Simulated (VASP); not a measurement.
# BaHg (Pm-3m) in VASP: notebook

The runs below take BaHg through relaxation of cell and atoms, with PBEsol.

Everything below comes from runs of VASP 6.6.1. Logs are shortened: lines on timing, memory, paths and dates and some standing lists are left out, and cuts for length are marked.

**1. The cell of the first run**

Symmetry: Pm-3m, No. 221, cubic system. Conventional cell: a = 4.090 Å, b = 4.090 Å, c = 4.090 Å, α = 90.00°, β = 90.00°, γ = 90.00°. Ba (site symmetry m-3m) has 8 Hg at 3.54 Å and 6 Ba at 4.09 Å within 4.7 Å. Hg (site symmetry m-3m) has 8 Ba at 3.54 Å and 6 Hg at 4.09 Å within 4.7 Å.

**2. Relaxation of cell and atoms, PBEsol, target pressure 10 GPa, at which the enthalpy is minimised**

Input file INCAR:

```
SYSTEM = BaHg
  ALGO = Normal
  EDIFF = 1E-6
  EDIFFG = -0.002
  ENCUT = 600
  GGA = PS
  IBRION = 2
  ISIF = 3
  ISMEAR = -1
  LASPH = .True.
  LCHARG = .False.
  LREAL = .False.
  LWAVE = .False.
  NELM = 60
  NSW = 100
  PREC = Accurate
  PSTRESS = 100.0
  SIGMA = 0.1
```

Input file KPOINTS:

```
k-points
0
Gamma
  12 12 12
  0 0 0
```

Input file POSCAR:

```
BaHg
1.0
    4.0904542651      0.0000000000      0.0000000000
    0.0000000000      4.0904542651      0.0000000000
    0.0000000000      0.0000000000      4.0904542651
Ba Hg
1 1
Direct
    0.0000000000      0.0000000000      0.0000000000
    0.5000000000      0.5000000000      0.5000000000
```

Potentials or basis: VASP PAW PBE potentials, release 64 (Ba_sv, Hg).

Run with:

```bash
> cat potpaw_PBE.64/Ba_sv/POTCAR potpaw_PBE.64/Hg/POTCAR > POTCAR
> mpirun -np 1 vasp_std > vasp.out
```

OUTCAR:

```text
SYSTEM = BaHg
   EDIFF = 1E-6
   EDIFFG = -0.002
   ENCUT = 600
   GGA = PS
   IBRION = 2
   ISIF = 3
   ISMEAR = -1
   LASPH = .True.
   LREAL = .False.
   NELM = 60
   NSW = 100
   PREC = Accurate
   PSTRESS = 100.0

 ion  position               nearest neighbor table
   1  0.000  0.000  0.000-   2 3.54   2 3.54   2 3.54   2 3.54   2 3.54   2 3.54   2 3.54   2 3.54

   2  0.500  0.500  0.500-   1 3.54   1 3.54   1 3.54   1 3.54   1 3.54   1 3.54   1 3.54   1 3.54

  LATTYP: Found a simple cubic cell.
 ALAT       =     4.0904542651

  Lattice vectors:

 A1 = (   4.0904542651,   0.0000000000,   0.0000000000)
 A2 = (   0.0000000000,   4.0904542651,   0.0000000000)
 A3 = (   0.0000000000,   0.0000000000,   4.0904542651)

Analysis of symmetry for initial positions (statically):
=====================================================================
 Subroutine PRICEL returns:
 Original cell was already a primitive cell.

 Routine SETGRP: Setting up the symmetry group for a
 simple cubic supercell.

 Subroutine GETGRP returns: Found 48 space group operations
 (whereof 48 operations were pure point group operations)
 out of a pool of 48 trial point group operations.

The static configuration has the point symmetry O_h .

Analysis of symmetry for dynamics (positions and initial velocities):
=====================================================================
 Subroutine PRICEL returns:
 Original cell was already a primitive cell.

 Routine SETGRP: Setting up the symmetry group for a
 simple cubic supercell.

 Subroutine GETGRP returns: Found 48 space group operations
 (whereof 48 operations were pure point group operations)
 out of a pool of 48 trial point group operations.

The dynamic configuration has the point symmetry O_h .

 Subroutine INISYM returns: Found 48 space group operations
 (whereof 48 operations are pure point group operations),
 and found     1 'primitive' translations

----------------------------------------------------------------------------------------

                                     Primitive cell

  volume of cell :      68.4407

  direct lattice vectors                    reciprocal lattice vectors
     4.090454265  0.000000000  0.000000000     0.244471625  0.000000000  0.000000000
     0.000000000  4.090454265  0.000000000     0.000000000  0.244471625  0.000000000
     0.000000000  0.000000000  4.090454265     0.000000000  0.000000000  0.244471625

  length of vectors
     4.090454265  4.090454265  4.090454265     0.244471625  0.244471625  0.244471625

  position of ions in fractional coordinates (direct lattice)
     0.000000000  0.000000000  0.000000000
     0.500000000  0.500000000  0.500000000

  ion indices of the primitive-cell ions
   primitive index   ion index
                 1           1
                 2           2

----------------------------------------------------------------------------------------

 KPOINTS: k-points

Automatic generation of k-mesh.
 Grid dimensions read from file:
 generate k-points for:   12   12   12

 Generating k-lattice:

  Cartesian coordinates                     Fractional coordinates (reciprocal lattice)
     0.020372635  0.000000000  0.000000000     0.083333333  0.000000000  0.000000000
     0.000000000  0.020372635  0.000000000     0.000000000  0.083333333  0.000000000
     0.000000000  0.000000000  0.020372635     0.000000000  0.000000000  0.083333333

  Length of vectors
     0.020372635  0.020372635  0.020372635

  Shift w.r.t. Gamma in fractional coordinates (k-lattice)
     0.000000000  0.000000000  0.000000000

 Subroutine IBZKPT returns following result:
 ===========================================

 Found     84 irreducible k-points:

 Following reciprocal coordinates:
            Coordinates               Weight
  0.000000  0.000000  0.000000      1.000000
  0.083333  0.000000  0.000000      6.000000
  0.166667  0.000000  0.000000      6.000000
  0.250000  0.000000  0.000000      6.000000
  0.333333  0.000000  0.000000      6.000000
  0.416667  0.000000  0.000000      6.000000
[... 16 lines left out ...]
  0.333333  0.333333  0.000000     12.000000
  0.416667  0.333333  0.000000     24.000000
 [... further k-points ...]
   k-points           NKPTS =     84   k-points in BZ     NKDIM =     84   number of bands    NBANDS=     15
   number of dos      NEDOS =    301   number of ions     NIONS =      2
   total plane-waves  NPLWV =  46656
   dimension x,y,z NGX =    36 NGY =   36 NGZ =   36
   dimension x,y,z NGXF=    72 NGYF=   72 NGZF=   72
   ions per type =               1   1
   NGX,Y,Z   is equivalent  to a cutoff of  14.63, 14.63, 14.63 a.u.
   NGXF,Y,Z  is equivalent  to a cutoff of  29.26, 29.26, 29.26 a.u.
 SYSTEM =  BaHg
   PREC   = accura    normal or accurate (medium, high low for compatibility)
   ISTART =      0    job   : 0-new  1-cont  2-samecut
   ICHARG =      2    charge: 1-file 2-atom 10-const
   ISPIN  =      1    spin polarized calculation?
   LNONCOLLINEAR =      F non collinear calculations
   LSORBIT =      F    spin-orbit coupling
   LASPH  =      T    aspherical Exc in radial PAW
   ENCUT  =  600.0 eV  44.10 Ry    6.64 a.u.   8.17  8.17  8.17*2*pi/ulx,y,z
   NELM   =     60;   NELMIN=  2; NELMDL= -5     # of ELM steps
   EDIFF  = 0.1E-05   stopping-criterion for ELM
   LREAL  =      F    real-space projection
   EDIFFG = -.2E-02   stopping-criterion for IOM
   NSW    =    100    number of steps for IOM
   IBRION =      2    ionic relax: 0-MD 1-quasi-New 2-CG
   NFREE  =      1    steps in history (QN), initial steepest desc. (CG)
   ISIF   =      3    stress and relaxation
   ISYM   =      2    0-nonsym 1-usesym 2-fastsym
   POTIM  = 0.5000    time-step for ionic-motion
   TEBEG  =    0.0;   TEEND  =   0.0 temperature during run
   PSTRESS=  100.0 pullay stress
   NELECT =      22.0000    total number of electrons
   NUPDOWN=      -1.0000    fix difference up-down
   EMIN   =  10.00;   EMAX   =-10.00  energy-range for DOS
   EFERMI =   0.00;   METHOD = LEGACY
   ISMEAR =    -1;   SIGMA  =   0.10  broadening in eV -4-tet -1-fermi 0-gaus
   EFERMI_NEDOS =   21; number of points for ismear=-14 and -15
   IALGO  =     38    algorithm
   IMIX   =      4    mixing-type and parameters
     AMIX     =   0.40;   BMIX     =  1.00
     AMIX_MAG =   1.60;   BMIX_MAG =  1.00
  volume/ion in A,a.u.               =      34.22       230.93
  Fermi-wavevector in a.u.,A,eV,Ry     =   1.121444  2.119222 17.111179  1.257636
  Thomas-Fermi vector in A             =   2.258097
   LORBIT       =      0    0 simple, 1 ext, 2 COOP (PROOUT), +10 PAW based schemes
   GGA     = PS    functional components
   LHFCALC =     F    Hartree Fock is set to
   AEXX    =    0.0000 exact exchange contribution
   IVDW    =     0    specifies the selected vdW correction
   LEPSILON=     F    determine dielectric tensor
   LRPA    =     F    only Hartree local field effects (RPA)
 conjugate gradient relaxation of ions
 non-spin polarized calculation
  energy-cutoff  :      600.00
  volume of cell :       68.44
 maximum number of plane-waves:      2307
 NGX is ok and might be reduce to    36
   NGX = 17   NGY = 17   NGZ = 17

--------------------------------------- Ionic step        1  -------------------------------------------

 number of electron      22.0000002 magnetization

 Free energy of the ion-electron system (eV)
  ---------------------------------------------------
  ext. energy  EPLUGINS =         0.00000000
  ---------------------------------------------------
  free energy    TOTEN  =        -3.84833769 eV

  energy without entropy =       -3.80002274  energy(sigma->0) =       -3.82418022

 E-fermi :   2.7861     XC(G=0):  -9.5019

 val. band max:        2.7821773180   @ k =   0.2500   0.1667   0.0000
 cond. band min:       2.8001950902   @ k =   0.5000   0.4167   0.1667
 fundamental gap:      0.0180177722
 Fermi energy:         2.7860865673

 k-point     1 :       0.0000    0.0000    0.0000
  band No.  band energies     occupation
      1     -25.5134      2.00000
      2     -10.4932      2.00000
      3     -10.4932      2.00000
      4     -10.4932      2.00000
      5      -4.5201      2.00000
      6      -4.5201      2.00000
      7      -4.2557      2.00000
      8      -4.2557      2.00000
      9      -4.2557      2.00000
     10      -3.5473      2.00000
     11       3.5916      0.00063
     12       3.5916      0.00063
     13       6.9109      0.00000
     14       6.9109      0.00000
[... 401 lines left out ...]
      2     -11.0189      2.00000
      3     -10.8873      2.00000
      4     -10.3970      2.00000
      5      -4.4263      2.00000
      6      -4.4038      2.00000
      7      -4.3508      2.00000
      8      -4.3172      2.00000
      9      -4.1133      2.00000
     10      -1.7476      2.00000
     11       2.3967      1.96006
     12       3.6510      0.00035
     13       4.6581      0.00000
     14       5.5642      0.00000
     15       6.6138      0.00000

 [... further k-points ...]

------------------------ aborting loop because EDIFF is reached ----------------------------------------

  FORCE on cell =-STRESS in cart. coord.  units (eV):
  Direction    XX          YY          ZZ          XY          YZ          ZX
  --------------------------------------------------------------------------------------
  -------------------------------------------------------------------------------------
  Total        0.1712785      0.1712785      0.1712785      0.0000000      0.0000000     -0.0000000
  in kB        4.0095796      4.0095796      4.0095796      0.0000000      0.0000000     -0.0000000
  external PRESSURE =     -95.9904204 kB  Pullay stress =     100.0000000 kB
[... 177 lines left out ...]
--------------------------------------- Ionic step        6  -------------------------------------------

 number of electron      22.0000000 magnetization

 Free energy of the ion-electron system (eV)
  ---------------------------------------------------
  ext. energy  EPLUGINS =         0.00000000
  ---------------------------------------------------
  free energy    TOTEN  =        -3.51361648 eV

  energy without entropy =       -3.47286237  energy(sigma->0) =       -3.49323943

 E-fermi :   3.9742     XC(G=0): -10.4139

 val. band max:        3.9638495028   @ k =   0.5000   0.3333   0.1667
 cond. band min:       3.9762515913   @ k =   0.3333   0.2500   0.2500
 fundamental gap:      0.0124020885
 Fermi energy:         3.9741724851

 k-point     1 :       0.0000    0.0000    0.0000
  band No.  band energies     occupation
      1     -24.1462      2.00000
      2      -9.0063      2.00000
      3      -9.0063      2.00000
      4      -9.0063      2.00000
      5      -3.9071      2.00000
      6      -3.9071      2.00000
      7      -3.4427      2.00000
      8      -3.4427      2.00000
      9      -3.4427      2.00000
     10      -2.9714      2.00000
     11       4.7020      0.00138
     12       4.7020      0.00138
     13       8.8916      0.00000
     14       8.8916      0.00000
[... 401 lines left out ...]
      2      -9.9595      2.00000
      3      -9.7164      2.00000
      4      -8.8340      2.00000
      5      -3.7497      2.00000
      6      -3.6605      2.00000
      7      -3.6015      2.00000
      8      -3.5259      2.00000
      9      -3.2264      2.00000
     10      -0.8147      2.00000
     11       3.6835      1.89632
     12       5.2055      0.00001
     13       6.0974      0.00000
     14       7.0504      0.00000
     15       8.3872      0.00000

 [... further k-points ...]

------------------------ aborting loop because EDIFF is reached ----------------------------------------

  FORCE on cell =-STRESS in cart. coord.  units (eV):
  Direction    XX          YY          ZZ          XY          YZ          ZX
  --------------------------------------------------------------------------------------
  -------------------------------------------------------------------------------------
  Total        3.5076557      3.5076557      3.5076557     -0.0000000     -0.0000000     -0.0000000
  in kB      100.0654391    100.0654391    100.0654391     -0.0000000     -0.0000000     -0.0000000
  external PRESSURE =       0.0654391 kB  Pullay stress =     100.0000000 kB
[... 21 lines left out ...]
  energy  without entropy=       -3.4728623725  energy(sigma->0) =       -3.49323943

  enthalpy is  TOTEN    =        -0.0082546801 eV   P V=        3.5053618006

 reached required accuracy - stopping structural energy minimisation
```

It took 2.7 min on 1 thread of Intel Xeon 6975P-C (Granite Rapids), shared host; peak memory 0.29 GiB.

What came out:

```
Free energy                                                : -3.5136 eV
Relaxed volume                                             : 28.08 Å³/atom
Relaxed cell                                               : a = 3.830 Å, b = 3.830 Å, c = 3.830 Å, α = 90.00°, β = 90.00°, γ = 90.00°
Space group after relaxing (to 0.1 Å)                      : Pm-3m (No. 221)
Energy change on relaxing (the run minimises the enthalpy) : +167.4 meV/atom
Ionic steps                                                : 6
Pressure after relaxing                                    : 10.0 GPa
Band gap on the k mesh                                     : zero (bands 11 and 12 overlap by 3.09 eV)
```

Step by step:
| step | energy change (eV) | largest force (eV/Å) | pressure (GPa) | volume (Å³) |
| --- | --- | --- | --- | --- |
| 1 | 0.0000 | 0.0000 | 0.40 | 68.44 |
| 2 | 0.8945 | 0.0000 | 20.46 | 50.08 |
| 3 | 0.3269 | 0.0000 | 9.85 | 56.29 |
| 4 | 0.3411 | 0.0000 | 10.14 | 56.06 |
| 5 | 0.3299 | 0.0000 | 9.93 | 56.24 |
| 6 | 0.3347 | 0.0000 | 10.01 | 56.16 |

Final structure:
```
Ba Hg
1.0
     3.82955    0.00000    0.00000
     0.00000    3.82955    0.00000
     0.00000    0.00000    3.82955
Ba Hg
1 1
Direct
  0.00000 0.00000 0.00000
  0.50000 0.50000 0.50000
```

Caveat: the cell is relaxed towards a set pressure, so the run minimises the enthalpy, not the energy; the volume moved by over 15 % at a fixed basis, so the end points are rough; the PAW data sets were made with another functional, which shifts forces and pressure a little; spin-orbit coupling is left out, which moves the levels of the heavy elements.

**3. Relaxation of cell and atoms, PBEsol, target pressure 15 GPa, at which the enthalpy is minimised**

Input file INCAR:

```
SYSTEM = BaHg
ALGO = Normal
EDIFF = 1E-6
EDIFFG = -0.002
ENCUT = 600
GGA = PS
IBRION = 2
ISIF = 3
ISMEAR = -1
LASPH = .TRUE.
LCHARG = .FALSE.
LREAL = .FALSE.
LWAVE = .FALSE.
NELM = 100
NSW = 100
PREC = Accurate
PSTRESS = 150.0
SIGMA = 0.1
```

Input file KPOINTS:

```
k-points
0
G
  12 12 12
  0 0 0
```

POSCAR is that of step 2.

Potentials or basis: VASP PAW PBE potentials, release 64 (Ba_sv, Hg).

Run with:

```bash
> cat potpaw_PBE.64/Ba_sv/POTCAR potpaw_PBE.64/Hg/POTCAR > POTCAR
> mpirun -np 1 vasp_std > vasp.out
```

It took 3.5 min on 1 thread of Intel Xeon 6975P-C (Granite Rapids), shared host; peak memory 0.3 GiB.

Results (log left out):

- Free energy: -3.2556 eV
- Relaxed volume: 26.41 Å³/atom
- Relaxed cell: a = 3.752 Å, b = 3.752 Å, c = 3.752 Å, α = 90.00°, β = 90.00°, γ = 90.00°
- Space group after relaxing (to 0.1 Å): Pm-3m (No. 221)
- Energy change on relaxing (the run minimises the enthalpy): +296.4 meV/atom
- Ionic steps: 7
- Pressure after relaxing: 15.0 GPa
- Band gap on the k mesh: zero (bands 11 and 12 overlap by 3.48 eV)

Step by step:
| step | energy change (eV) | largest force (eV/Å) | pressure (GPa) | volume (Å³) |
| --- | --- | --- | --- | --- |
| 1 | 0.0000 | 0.0000 | 0.40 | 68.44 |
| 2 | 2.5449 | 0.0000 | 48.52 | 41.97 |
| 3 | 0.5393 | 0.0000 | 14.00 | 53.41 |
| 4 | 0.5798 | 0.0000 | 14.76 | 52.96 |
| 5 | 0.6064 | 0.0000 | 15.25 | 52.68 |
| 6 | 0.5791 | 0.0000 | 14.74 | 52.97 |
| 7 | 0.5927 | 0.0000 | 15.00 | 52.82 |

Final structure:
```xyz
2
Lattice="3.7521 0.0000 0.0000 0.0000 3.7521 0.0000 0.0000 0.0000 3.7521" Properties=species:S:1:pos:R:3 pbc="T T T"
Ba    0.0000    0.0000    0.0000
Hg    1.8760    1.8760    1.8760
```

Levels at points of the mesh, in eV from the Fermi level:
```tsv
k point	band 7	band 8	band 9	band 10	band 11	band 12	band 13	band 14	band 15
(0.00, 0.00, 0.00)	-7.56	-7.56	-7.56	-7.13	0.69	0.69	5.21	5.21	5.21
(0.50, 0.00, 0.00)	-7.41	-7.41	-7.41	-3.94	-2.43	0.54	1.54	1.54	5.97
(0.50, 0.50, 0.00)	-7.80	-7.80	-7.20	-5.09	1.27	1.27	1.58	4.34	4.34
(0.50, 0.50, 0.50)	-7.33	-7.18	-7.18	-2.77	-2.20	-2.20	-2.20	8.37	8.37
```

Caveat: the cell is relaxed towards a set pressure, so the run minimises the enthalpy, not the energy; the volume moved by over 15 % at a fixed basis, so the end points are rough; the PAW data sets were made with another functional, which shifts forces and pressure a little; spin-orbit coupling is left out, which moves the levels of the heavy elements.

**4. Relaxation of cell and atoms, PBEsol**

This run uses another cell than the first one, of 36.48 Å³/atom.

Input file INCAR:

```
SYSTEM = BaHg
PREC = Accurate
ENCUT = 600
EDIFF = 1E-6
ISMEAR = -1
SIGMA = 0.1
LREAL = .FALSE.
LASPH = .TRUE.
NELM = 80
ALGO = Normal
ISIF = 3
LWAVE = .FALSE.
LCHARG = .FALSE.
GGA = PS
IBRION = 2
NSW = 100
EDIFFG = -0.002
```

Input file KPOINTS:

```
Automatic mesh
0
G
  12 12 12
  0 0 0
```

Input file POSCAR:

```
BaHg
1.0
    4.1787600400      0.0000000000      0.0000000000
    0.0000000000      4.1787600400      0.0000000000
    0.0000000000      0.0000000000      4.1787600400
Ba Hg
1 1
Direct
    0.0000000000      0.0000000000      0.0000000000
    0.5000000000      0.5000000000      0.5000000000
```

Run with:

```bash
> cat potpaw_PBE.64/Ba_sv/POTCAR potpaw_PBE.64/Hg/POTCAR > POTCAR
> mpirun -np 1 vasp_std > vasp.out
```

It took 75 s on 1 thread of Intel Xeon 6975P-C (Granite Rapids), shared host; peak memory 0.3 GiB.

It converged, with:

```
Free energy                           : -3.8497 eV
Relaxed volume                        : 34.71 Å³/atom
Relaxed cell                          : a = 4.110 Å, b = 4.110 Å, c = 4.110 Å, α = 90.00°, β = 90.00°, γ = 90.00°
Space group after relaxing (to 0.1 Å) : Pm-3m (No. 221)
Energy gained by relaxing             : 7.3 meV/atom
Ionic steps                           : 3
Pressure after relaxing               : 0.0 GPa
Band gap on the k mesh                : zero (bands 11 and 12 overlap by 2.20 eV)
```

The path:
```csv
step,energy change (eV),largest force (eV/Å),pressure (GPa),volume (Å³)
1,0.0000,0.0000,-1.26,72.97
2,-0.0142,0.0000,-0.23,69.99
3,-0.0147,0.0000,0.00,69.41
```

Final structure:
```cif
data_structure
_symmetry_space_group_name_H-M 'P 1'
_symmetry_Int_Tables_number 1
_cell_length_a 4.1097
_cell_length_b 4.1097
_cell_length_c 4.1097
_cell_angle_alpha 90.000
_cell_angle_beta 90.000
_cell_angle_gamma 90.000
_cell_volume 69.41
loop_
_atom_site_label
_atom_site_type_symbol
_atom_site_fract_x
_atom_site_fract_y
_atom_site_fract_z
_atom_site_occupancy
Ba1 Ba 0.00000 0.00000 0.00000 1
Hg1 Hg 0.50000 0.50000 0.50000 1
```

Levels at points of the mesh, in eV from the Fermi level:
```csv
k point,band 8,band 9,band 10,band 11,band 12,band 13,band 14,band 15
"(0.00, 0.00, 0.00)",-7.02,-7.02,-6.29,0.81,0.81,4.08,4.08,4.08
"(0.50, 0.00, 0.00)",-7.00,-6.97,-4.25,-2.05,0.94,1.59,1.59,4.94
"(0.50, 0.50, 0.00)",-7.14,-6.82,-4.54,0.70,0.70,1.25,3.56,3.56
"(0.50, 0.50, 0.50)",-6.81,-6.81,-2.95,-1.33,-1.33,-1.33,6.23,6.23
```

Caveat: the PAW data sets were made with another functional, which shifts forces and pressure a little; spin-orbit coupling is left out, which moves the levels of the heavy elements.

**5. Overview**

```tsv
cell	gap on the mesh (eV)	pressure (GPa)
relaxed to 10 GPa from a = 4.090 Å, 2 atoms	none	10.0
relaxed to 15 GPa from a = 4.090 Å, 2 atoms	none	15.0
relaxed from a = 4.179 Å, 2 atoms	none	0.0
```

Alike in all rows: task relaxation of cell and atoms; level PBEsol; potentials or basis VASP PAW PBE potentials, release 64 (Ba_sv, Hg); no spin polarisation; k mesh 12 × 12 × 12; cutoff (eV) 600; smearing fermi-dirac 0.1 eV.

Caveats: the PAW data sets were made with another functional, which shifts forces and pressure a little; spin-orbit coupling is left out, which moves the levels of the heavy elements; the cell is relaxed towards a set pressure, so the run minimises the enthalpy, not the energy (at least some runs); the volume moved by over 15 % at a fixed basis, so the end points are rough (at least some runs).

Total energies depend on the potentials used, so only differences within one code and one set of settings carry meaning.

The gap in the log of VASP goes by the Fermi energy; the results here count the filled bands.